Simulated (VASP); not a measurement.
# Sc3SnC (Pm-3m) in VASP: notebook

Sc3SnC is run at these levels: PBEsol, LDA, BLYP; tasks: single point.

Everything below comes from runs of VASP 6.6.1. Logs are shortened: lines on timing, memory, paths and dates and some standing lists are left out, and cuts for length are marked.

**1. The cell of the first run**

It takes space group Pm-3m (No. 221, cubic). The conventional cell has a = 4.530 Å, b = 4.530 Å, c = 4.530 Å, α = 90.00°, β = 90.00°, γ = 90.00°. Sc (site symmetry 4/mmm) has 2 C at 2.27 Å within 3.0 Å. Within 4.2 Å of Sn (site symmetry m-3m) lie 12 Sc at 3.20 Å and 8 C at 3.92 Å. Within 3.0 Å of C (site symmetry m-3m) lie 6 Sc at 2.27 Å.

**2. Single point, PBEsol**

Contents of INCAR:

```
SYSTEM = Sc3SnC
PREC = Accurate
ENCUT = 600
EDIFF = 1E-6
ISMEAR = -1
SIGMA = 0.2
LREAL = .False.
LASPH = .True.
NELM = 120
ALGO = Normal
ISIF = 2
LWAVE = .False.
LCHARG = .True.
GGA = PS
LELF = .True.
LVHAR = .True.
NBANDS = 34
GGA_COMPAT = .False.
```

Contents of KPOINTS:

```
regular mesh
0
Gamma
  5 5 5
  0 0 0
```

Contents of POSCAR:

```
Sc3SnC
1.0
    4.5302770000      0.0000000000      0.0000000000
    0.0000000000      4.5302770000      0.0000000000
    0.0000000000      0.0000000000      4.5302770000
Sc Sn C
3 1 1
Direct
    0.0000000000      0.5000000000      0.5000000000
    0.5000000000      0.0000000000      0.5000000000
    0.5000000000      0.5000000000      0.0000000000
    0.0000000000      0.0000000000      0.0000000000
    0.5000000000      0.5000000000      0.5000000000
```

Potentials or basis: VASP PAW PBE potentials, release 64 (Sc_sv, Sn_d, C).

The run is started by

```sh
cat potpaw_PBE.64/Sc_sv/POTCAR potpaw_PBE.64/Sn_d/POTCAR potpaw_PBE.64/C/POTCAR > POTCAR
mpirun -np 1 vasp_std > vasp.out
```

OUTCAR:

```text
SYSTEM = Sc3SnC
   PREC = Accurate
   ENCUT = 600
   EDIFF = 1E-6
   ISMEAR = -1
   LREAL = .False.
   LASPH = .True.
   NELM = 120
   ISIF = 2
   GGA = PS

 ion  position               nearest neighbor table
   1  0.000  0.500  0.500-   5 2.27   5 2.27   4 3.20   2 3.20   3 3.20   4 3.20   2 3.20   4 3.20
                             4 3.20   2 3.20   3 3.20   3 3.20   3 3.20   2 3.20
   2  0.500  0.000  0.500-   5 2.27   5 2.27   4 3.20   1 3.20   3 3.20   4 3.20   1 3.20   3 3.20
                             3 3.20   3 3.20   1 3.20   4 3.20   4 3.20   1 3.20
   3  0.500  0.500  0.000-   5 2.27   5 2.27   4 3.20   1 3.20   1 3.20   2 3.20   2 3.20   2 3.20
                             4 3.20   2 3.20   1 3.20   4 3.20   1 3.20   4 3.20
   4  0.000  0.000  0.000-   1 3.20   2 3.20   3 3.20   1 3.20   2 3.20   1 3.20   3 3.20   1 3.20
                             2 3.20   3 3.20   2 3.20   3 3.20
   5  0.500  0.500  0.500-   1 2.27   2 2.27   3 2.27   3 2.27   2 2.27   1 2.27

  LATTYP: Found a simple cubic cell.
 ALAT       =     4.5302770000

  Lattice vectors:

 A1 = (   4.5302770000,   0.0000000000,   0.0000000000)
 A2 = (   0.0000000000,   4.5302770000,   0.0000000000)
 A3 = (   0.0000000000,   0.0000000000,   4.5302770000)

Analysis of symmetry for initial positions (statically):
=====================================================================
 Subroutine PRICEL returns:
 Original cell was already a primitive cell.

 Routine SETGRP: Setting up the symmetry group for a
 simple cubic supercell.

 Subroutine GETGRP returns: Found 48 space group operations
 (whereof 48 operations were pure point group operations)
 out of a pool of 48 trial point group operations.

The static configuration has the point symmetry O_h .

Analysis of symmetry for dynamics (positions and initial velocities):
=====================================================================
 Subroutine PRICEL returns:
 Original cell was already a primitive cell.

 Routine SETGRP: Setting up the symmetry group for a
 simple cubic supercell.

 Subroutine GETGRP returns: Found 48 space group operations
 (whereof 48 operations were pure point group operations)
 out of a pool of 48 trial point group operations.

The dynamic configuration has the point symmetry O_h .

 Subroutine INISYM returns: Found 48 space group operations
 (whereof 48 operations are pure point group operations),
 and found     1 'primitive' translations

----------------------------------------------------------------------------------------

                                     Primitive cell

  volume of cell :      92.9767

  direct lattice vectors                    reciprocal lattice vectors
     4.530277000  0.000000000  0.000000000     0.220737054  0.000000000  0.000000000
     0.000000000  4.530277000  0.000000000     0.000000000  0.220737054  0.000000000
     0.000000000  0.000000000  4.530277000     0.000000000  0.000000000  0.220737054

  length of vectors
     4.530277000  4.530277000  4.530277000     0.220737054  0.220737054  0.220737054

  position of ions in fractional coordinates (direct lattice)
     0.000000000  0.500000000  0.500000000
     0.500000000  0.000000000  0.500000000
     0.500000000  0.500000000  0.000000000
     0.000000000  0.000000000  0.000000000
     0.500000000  0.500000000  0.500000000

  ion indices of the primitive-cell ions
   primitive index   ion index
                 1           1
                 2           2
                 3           3
                 4           4
                 5           5

----------------------------------------------------------------------------------------

 KPOINTS: regular mesh

Automatic generation of k-mesh.
 Grid dimensions read from file:
 generate k-points for:    5    5    5

 Generating k-lattice:

  Cartesian coordinates                     Fractional coordinates (reciprocal lattice)
     0.044147411  0.000000000  0.000000000     0.200000000  0.000000000  0.000000000
     0.000000000  0.044147411  0.000000000     0.000000000  0.200000000  0.000000000
     0.000000000  0.000000000  0.044147411     0.000000000  0.000000000  0.200000000

  Length of vectors
     0.044147411  0.044147411  0.044147411

  Shift w.r.t. Gamma in fractional coordinates (k-lattice)
     0.000000000  0.000000000  0.000000000

 Subroutine IBZKPT returns following result:
 ===========================================

 Found     10 irreducible k-points:

 Following reciprocal coordinates:
            Coordinates               Weight
  0.000000  0.000000  0.000000      1.000000
  0.200000  0.000000  0.000000      6.000000
  0.400000  0.000000  0.000000      6.000000
  0.200000  0.200000  0.000000     12.000000
  0.400000  0.200000  0.000000     24.000000
  0.400000  0.400000  0.000000     12.000000
  0.200000  0.200000  0.200000      8.000000
  0.400000  0.200000  0.200000     24.000000
  0.400000  0.400000  0.200000     24.000000
  0.400000  0.400000  0.400000      8.000000
   k-points           NKPTS =     10   k-points in BZ     NKDIM =     10   number of bands    NBANDS=     34
   number of dos      NEDOS =    301   number of ions     NIONS =      5
   total plane-waves  NPLWV =  46656
   dimension x,y,z NGX =    36 NGY =   36 NGZ =   36
   dimension x,y,z NGXF=    72 NGYF=   72 NGZF=   72
   ions per type =               3   1   1
   NGX,Y,Z   is equivalent  to a cutoff of  13.21, 13.21, 13.21 a.u.
   NGXF,Y,Z  is equivalent  to a cutoff of  26.42, 26.42, 26.42 a.u.
 SYSTEM =  Sc3SnC
   PREC   = accura    normal or accurate (medium, high low for compatibility)
   ISTART =      0    job   : 0-new  1-cont  2-samecut
   ICHARG =      2    charge: 1-file 2-atom 10-const
   ISPIN  =      1    spin polarized calculation?
   LNONCOLLINEAR =      F non collinear calculations
   LSORBIT =      F    spin-orbit coupling
   LASPH  =      T    aspherical Exc in radial PAW
   ENCUT  =  600.0 eV  44.10 Ry    6.64 a.u.   9.05  9.05  9.05*2*pi/ulx,y,z
   NELM   =    120;   NELMIN=  2; NELMDL= -5     # of ELM steps
   EDIFF  = 0.1E-05   stopping-criterion for ELM
   LREAL  =      F    real-space projection
   EDIFFG = 0.1E-04   stopping-criterion for IOM
   NSW    =      0    number of steps for IOM
   IBRION =     -1    ionic relax: 0-MD 1-quasi-New 2-CG
   NFREE  =      0    steps in history (QN), initial steepest desc. (CG)
   ISIF   =      2    stress and relaxation
   ISYM   =      2    0-nonsym 1-usesym 2-fastsym
   POTIM  = 0.5000    time-step for ionic-motion
   TEBEG  =    0.0;   TEEND  =   0.0 temperature during run
   PSTRESS=    0.0 pullay stress
   NELECT =      51.0000    total number of electrons
   NUPDOWN=      -1.0000    fix difference up-down
   EMIN   =  10.00;   EMAX   =-10.00  energy-range for DOS
   EFERMI =   0.00;   METHOD = LEGACY
   ISMEAR =    -1;   SIGMA  =   0.20  broadening in eV -4-tet -1-fermi 0-gaus
   EFERMI_NEDOS =   21; number of points for ismear=-14 and -15
   IALGO  =     38    algorithm
   IMIX   =      4    mixing-type and parameters
     AMIX     =   0.40;   BMIX     =  1.00
     AMIX_MAG =   1.60;   BMIX_MAG =  1.00
  volume/ion in A,a.u.               =      18.60       125.49
  Fermi-wavevector in a.u.,A,eV,Ry     =   1.340109  2.532439 24.434597  1.795892
  Thomas-Fermi vector in A             =   2.468448
   LORBIT       =      0    0 simple, 1 ext, 2 COOP (PROOUT), +10 PAW based schemes
   GGA     = PS    functional components
   LHFCALC =     F    Hartree Fock is set to
   AEXX    =    0.0000 exact exchange contribution
   IVDW    =     0    specifies the selected vdW correction
   LEPSILON=     F    determine dielectric tensor
   LRPA    =     F    only Hartree local field effects (RPA)
 non-spin polarized calculation
  energy-cutoff  :      600.00
  volume of cell :       92.98
 maximum number of plane-waves:      3116
   NGX = 19   NGY = 19   NGZ = 19

 number of electron      51.0000028 magnetization

 Free energy of the ion-electron system (eV)
  ---------------------------------------------------
  ext. energy  EPLUGINS =         0.00000000
  ---------------------------------------------------
  free energy    TOTEN  =       -38.10504154 eV

  energy without entropy =      -37.81112696  energy(sigma->0) =      -37.95808425

 E-fermi :   6.1618     XC(G=0): -10.9134

 val. band max:        6.0656488928   @ k =   0.4000   0.0000   0.0000
 cond. band min:       6.2190977012   @ k =   0.2000   0.2000   0.2000
 fundamental gap:      0.1534488084
 Fermi energy:         6.1617838540

 k-point     1 :       0.0000    0.0000    0.0000
  band No.  band energies     occupation
      1     -43.0579      2.00000
      2     -42.9751      2.00000
      3     -42.9751      2.00000
      4     -21.9590      2.00000
      5     -21.9590      2.00000
      6     -21.9590      2.00000
[... 26 lines left out ...]
     33       8.3519      0.00004
     34       9.2055      0.00000

 k-point     2 :       0.2000    0.0000    0.0000
  band No.  band energies     occupation
      1     -43.0509      2.00000
      2     -42.9820      2.00000
      3     -42.9751      2.00000
      4     -21.9414      2.00000
      5     -21.9414      2.00000
      6     -21.9358      2.00000
[... 26 lines left out ...]
     33       8.8842      0.00000
     34       9.2396      0.00000

 k-point     3 :       0.4000    0.0000    0.0000
  band No.  band energies     occupation
      1     -43.0347      2.00000
      2     -42.9981      2.00000
      3     -42.9749      2.00000
      4     -21.9038      2.00000
      5     -21.9038      2.00000
      6     -21.8850      2.00000
[... 26 lines left out ...]
     33       8.8694      0.00000
     34       9.3331      0.00000

 k-point     4 :       0.2000    0.2000    0.0000
  band No.  band energies     occupation
      1     -43.0445      2.00000
      2     -42.9846      2.00000
      3     -42.9788      2.00000
      4     -21.9555      2.00000
      5     -21.9239      2.00000
      6     -21.8958      2.00000
[... 26 lines left out ...]
     33       9.1927      0.00000
     34       9.2821      0.00000

 k-point     5 :       0.4000    0.2000    0.0000
  band No.  band energies     occupation
      1     -43.0293      2.00000
      2     -42.9982      2.00000
      3     -42.9801      2.00000
      4     -21.9367      2.00000
      5     -21.8862      2.00000
      6     -21.8801      2.00000
[... 26 lines left out ...]
     33       8.8729      0.00000
     34       9.1945      0.00000

 k-point     6 :       0.4000    0.4000    0.0000
  band No.  band energies     occupation
      1     -43.0159      2.00000
      2     -42.9998      2.00000
      3     -42.9916      2.00000
      4     -21.9728      2.00000
      5     -21.8700      2.00000
      6     -21.8500      2.00000
[... 26 lines left out ...]
     33       8.8284      0.00000
     34       9.2199      0.00000

 k-point     7 :       0.2000    0.2000    0.2000
  band No.  band energies     occupation
      1     -43.0387      2.00000
      2     -42.9845      2.00000
      3     -42.9845      2.00000
      4     -21.9726      2.00000
      5     -21.9012      2.00000
      6     -21.9012      2.00000
[... 26 lines left out ...]
     33       8.5123      0.00002
     34       8.9019      0.00000

 k-point     8 :       0.4000    0.2000    0.2000
  band No.  band energies     occupation
      1     -43.0248      2.00000
      2     -42.9982      2.00000
      3     -42.9844      2.00000
      4     -21.9566      2.00000
      5     -21.9123      2.00000
      6     -21.9103      2.00000
[... 26 lines left out ...]
     33       8.6244      0.00001
     34       8.9076      0.00000

 k-point     9 :       0.4000    0.4000    0.2000
  band No.  band energies     occupation
      1     -43.0136      2.00000
      2     -42.9997      2.00000
      3     -42.9938      2.00000
      4     -21.9746      2.00000
      5     -21.9442      2.00000
      6     -21.9170      2.00000
[... 26 lines left out ...]
     33       8.7968      0.00000
     34       9.2494      0.00000

 k-point    10 :       0.4000    0.4000    0.4000
  band No.  band energies     occupation
      1     -43.0075      2.00000
      2     -42.9996      2.00000
      3     -42.9996      2.00000
      4     -22.0011      2.00000
      5     -21.9665      2.00000
      6     -21.9665      2.00000
[... 26 lines left out ...]
     33       8.7511      0.00000
     34       9.0922      0.00000

------------------------ aborting loop because EDIFF is reached ----------------------------------------

  FORCE on cell =-STRESS in cart. coord.  units (eV):
  Direction    XX          YY          ZZ          XY          YZ          ZX
  --------------------------------------------------------------------------------------
  -------------------------------------------------------------------------------------
  Total       -1.6341330     -1.6341330     -1.6341330      0.0000000     -0.0000000      0.0000000
  in kB      -28.1594205    -28.1594205    -28.1594205      0.0000000     -0.0000000      0.0000000
  external PRESSURE =     -28.1594205 kB  Pullay stress =       0.0000000 kB

 VOLUME and BASIS-vectors are now :
 -----------------------------------------------------------------------------
  energy-cutoff  :      600.00
  volume of cell :       92.98
      direct lattice vectors                 reciprocal lattice vectors
     4.530277000  0.000000000  0.000000000     0.220737054  0.000000000  0.000000000
     0.000000000  4.530277000  0.000000000     0.000000000  0.220737054  0.000000000
     0.000000000  0.000000000  4.530277000     0.000000000  0.000000000  0.220737054

 POSITION                                       TOTAL-FORCE (eV/Angst)
 -----------------------------------------------------------------------------------
      0.00000      2.26514      2.26514         0.000000      0.000000      0.000000
      2.26514      0.00000      2.26514         0.000000      0.000000      0.000000
      2.26514      2.26514      0.00000         0.000000      0.000000      0.000000
      0.00000      0.00000      0.00000         0.000000      0.000000      0.000000
      2.26514      2.26514      2.26514         0.000000      0.000000      0.000000
 -----------------------------------------------------------------------------------
    total drift:                                0.000000      0.000000      0.000000

  FREE ENERGIE OF THE ION-ELECTRON SYSTEM (eV)
  ---------------------------------------------------
  free  energy   TOTEN  =       -38.1050415351 eV

  energy  without entropy=      -37.8111269633  energy(sigma->0) =      -37.95808425
```

Run time: 39 s. Hardware: 1 thread of AMD EPYC 7R43 (Zen 3), shared host; peak memory 0.18 GiB.

Results:

```
Free energy            : -38.1050 eV
Pressure               : -2.8 GPa
Band gap on the k mesh : zero (an odd number of electrons rules out a gap without spin polarisation)
```

Levels at points of the mesh, in eV from the Fermi level:
```csv
k point,band 21,band 22,band 23,band 24,band 25,band 26,band 27,band 28,band 29,band 30
"(0.00, 0.00, 0.00)",-1.80,-1.80,-1.06,-1.06,-0.48,-0.48,-0.48,1.01,1.01,1.01
```

Caveat: the PAW data sets were made with another functional, which shifts forces and pressure a little; spin-orbit coupling is left out, which moves the levels of the heavy elements.

**3. Single point, LDA**

Contents of INCAR:

```
PREC = Accurate
ENCUT = 600
EDIFF = 1E-6
ISMEAR = -1
SIGMA = 0.2
LREAL = False
LASPH = True
NELM = 120
ALGO = Normal
ISIF = 2
LWAVE = False
LCHARG = False
NBANDS = 34
GGA_COMPAT = False
```

Contents of KPOINTS:

```
Automatic mesh
0
Gamma
  5 5 5
```

POSCAR is that of step 2.

Potentials or basis: VASP PAW LDA potentials, release 64 (Sc_sv, Sn_d, C).

The run is started by

```sh
cat potpaw_LDA.64/Sc_sv/POTCAR potpaw_LDA.64/Sn_d/POTCAR potpaw_LDA.64/C/POTCAR > POTCAR
mpirun -np 1 vasp_std > vasp.out
```

It took 38 s on 1 thread of AMD EPYC 7R43 (Zen 3), shared host; peak memory 0.16 GiB.

The run converged. Its results:

| Property | Result |
| --- | --- |
| Free energy | -39.2408 eV |
| Pressure | -5.8 GPa |
| Band gap on the k mesh | zero (an odd number of electrons rules out a gap without spin polarisation) |

Levels at points of the mesh, in eV from the Fermi level:
```csv
k point,band 22,band 23,band 24,band 25,band 26,band 27,band 28,band 29
"(0.00, 0.00, 0.00)",-1.73,-1.03,-1.03,-0.48,-0.48,-0.48,1.04,1.04
```

Caveat: the cell stands under tension; spin-orbit coupling is left out, which moves the levels of the heavy elements.

**4. Single point, BLYP**

Contents of INCAR:

```
SYSTEM = Sc3SnC
  PREC = Accurate
  ENCUT = 600
  EDIFF = 1E-6
  ISMEAR = -1
  SIGMA = 0.2
  LREAL = .FALSE.
  LASPH = .TRUE.
  NELM = 120
  ALGO = Normal
  ISIF = 2
  LWAVE = .FALSE.
  LCHARG = .FALSE.
  GGA = B5
  ALDAX = 1.0
  AGGAX = 1.0
  AGGAC = 1.0
  ALDAC = 0.0
  NBANDS = 34
  GGA_COMPAT = .FALSE.
```

Contents of KPOINTS:

```
Automatic mesh
0
G
  5 5 5
  0 0 0
```

POSCAR is that of step 3.

Potentials or basis: VASP PAW PBE potentials, release 64 (Sc_sv, Sn_d, C).

The run is started by

```sh
cat potpaw_PBE.64/Sc_sv/POTCAR potpaw_PBE.64/Sn_d/POTCAR potpaw_PBE.64/C/POTCAR > POTCAR
mpirun -np 1 vasp_std > vasp.out
```

Run time: 61 s. Hardware: 1 thread of AMD EPYC 7R43 (Zen 3), shared host; peak memory 0.18 GiB.

The run converged. Its results:

```
Free energy            : -31.7767 eV
Pressure               : 3.7 GPa
Band gap on the k mesh : zero (an odd number of electrons rules out a gap without spin polarisation)
```

Levels at points of the mesh, in eV from the Fermi level:
```
           k point  band 22  band 23  band 24  band 25  band 26  band 27  band 28  band 29
(0.00, 0.00, 0.00)    -1.72    -0.99    -0.99    -0.47    -0.47    -0.47     0.95     0.95
```

Caveat: the cell stands under pressure; the PAW data sets were made with another functional, which shifts forces and pressure a little; spin-orbit coupling is left out, which moves the levels of the heavy elements.

**5. The runs side by side**

```csv
level,potentials or basis,gap on the mesh (eV),pressure (GPa)
PBEsol,"VASP PAW PBE potentials, release 64 (Sc_sv, Sn_d, C)",none,-2.8
LDA,"VASP PAW LDA potentials, release 64 (Sc_sv, Sn_d, C)",none,-5.8
BLYP,"VASP PAW PBE potentials, release 64 (Sc_sv, Sn_d, C)",none,3.7
```

Alike in all rows: task single point; no spin polarisation; cell as given; k mesh 5 × 5 × 5; cutoff (eV) 600; smearing fermi-dirac 0.2 eV.

Caveats: spin-orbit coupling is left out, which moves the levels of the heavy elements; the PAW data sets were made with another functional, which shifts forces and pressure a little (at least some runs); the cell stands under tension (at least some runs); the cell stands under pressure (at least some runs).

Absolute energies hang on the potentials; compare differences alone.
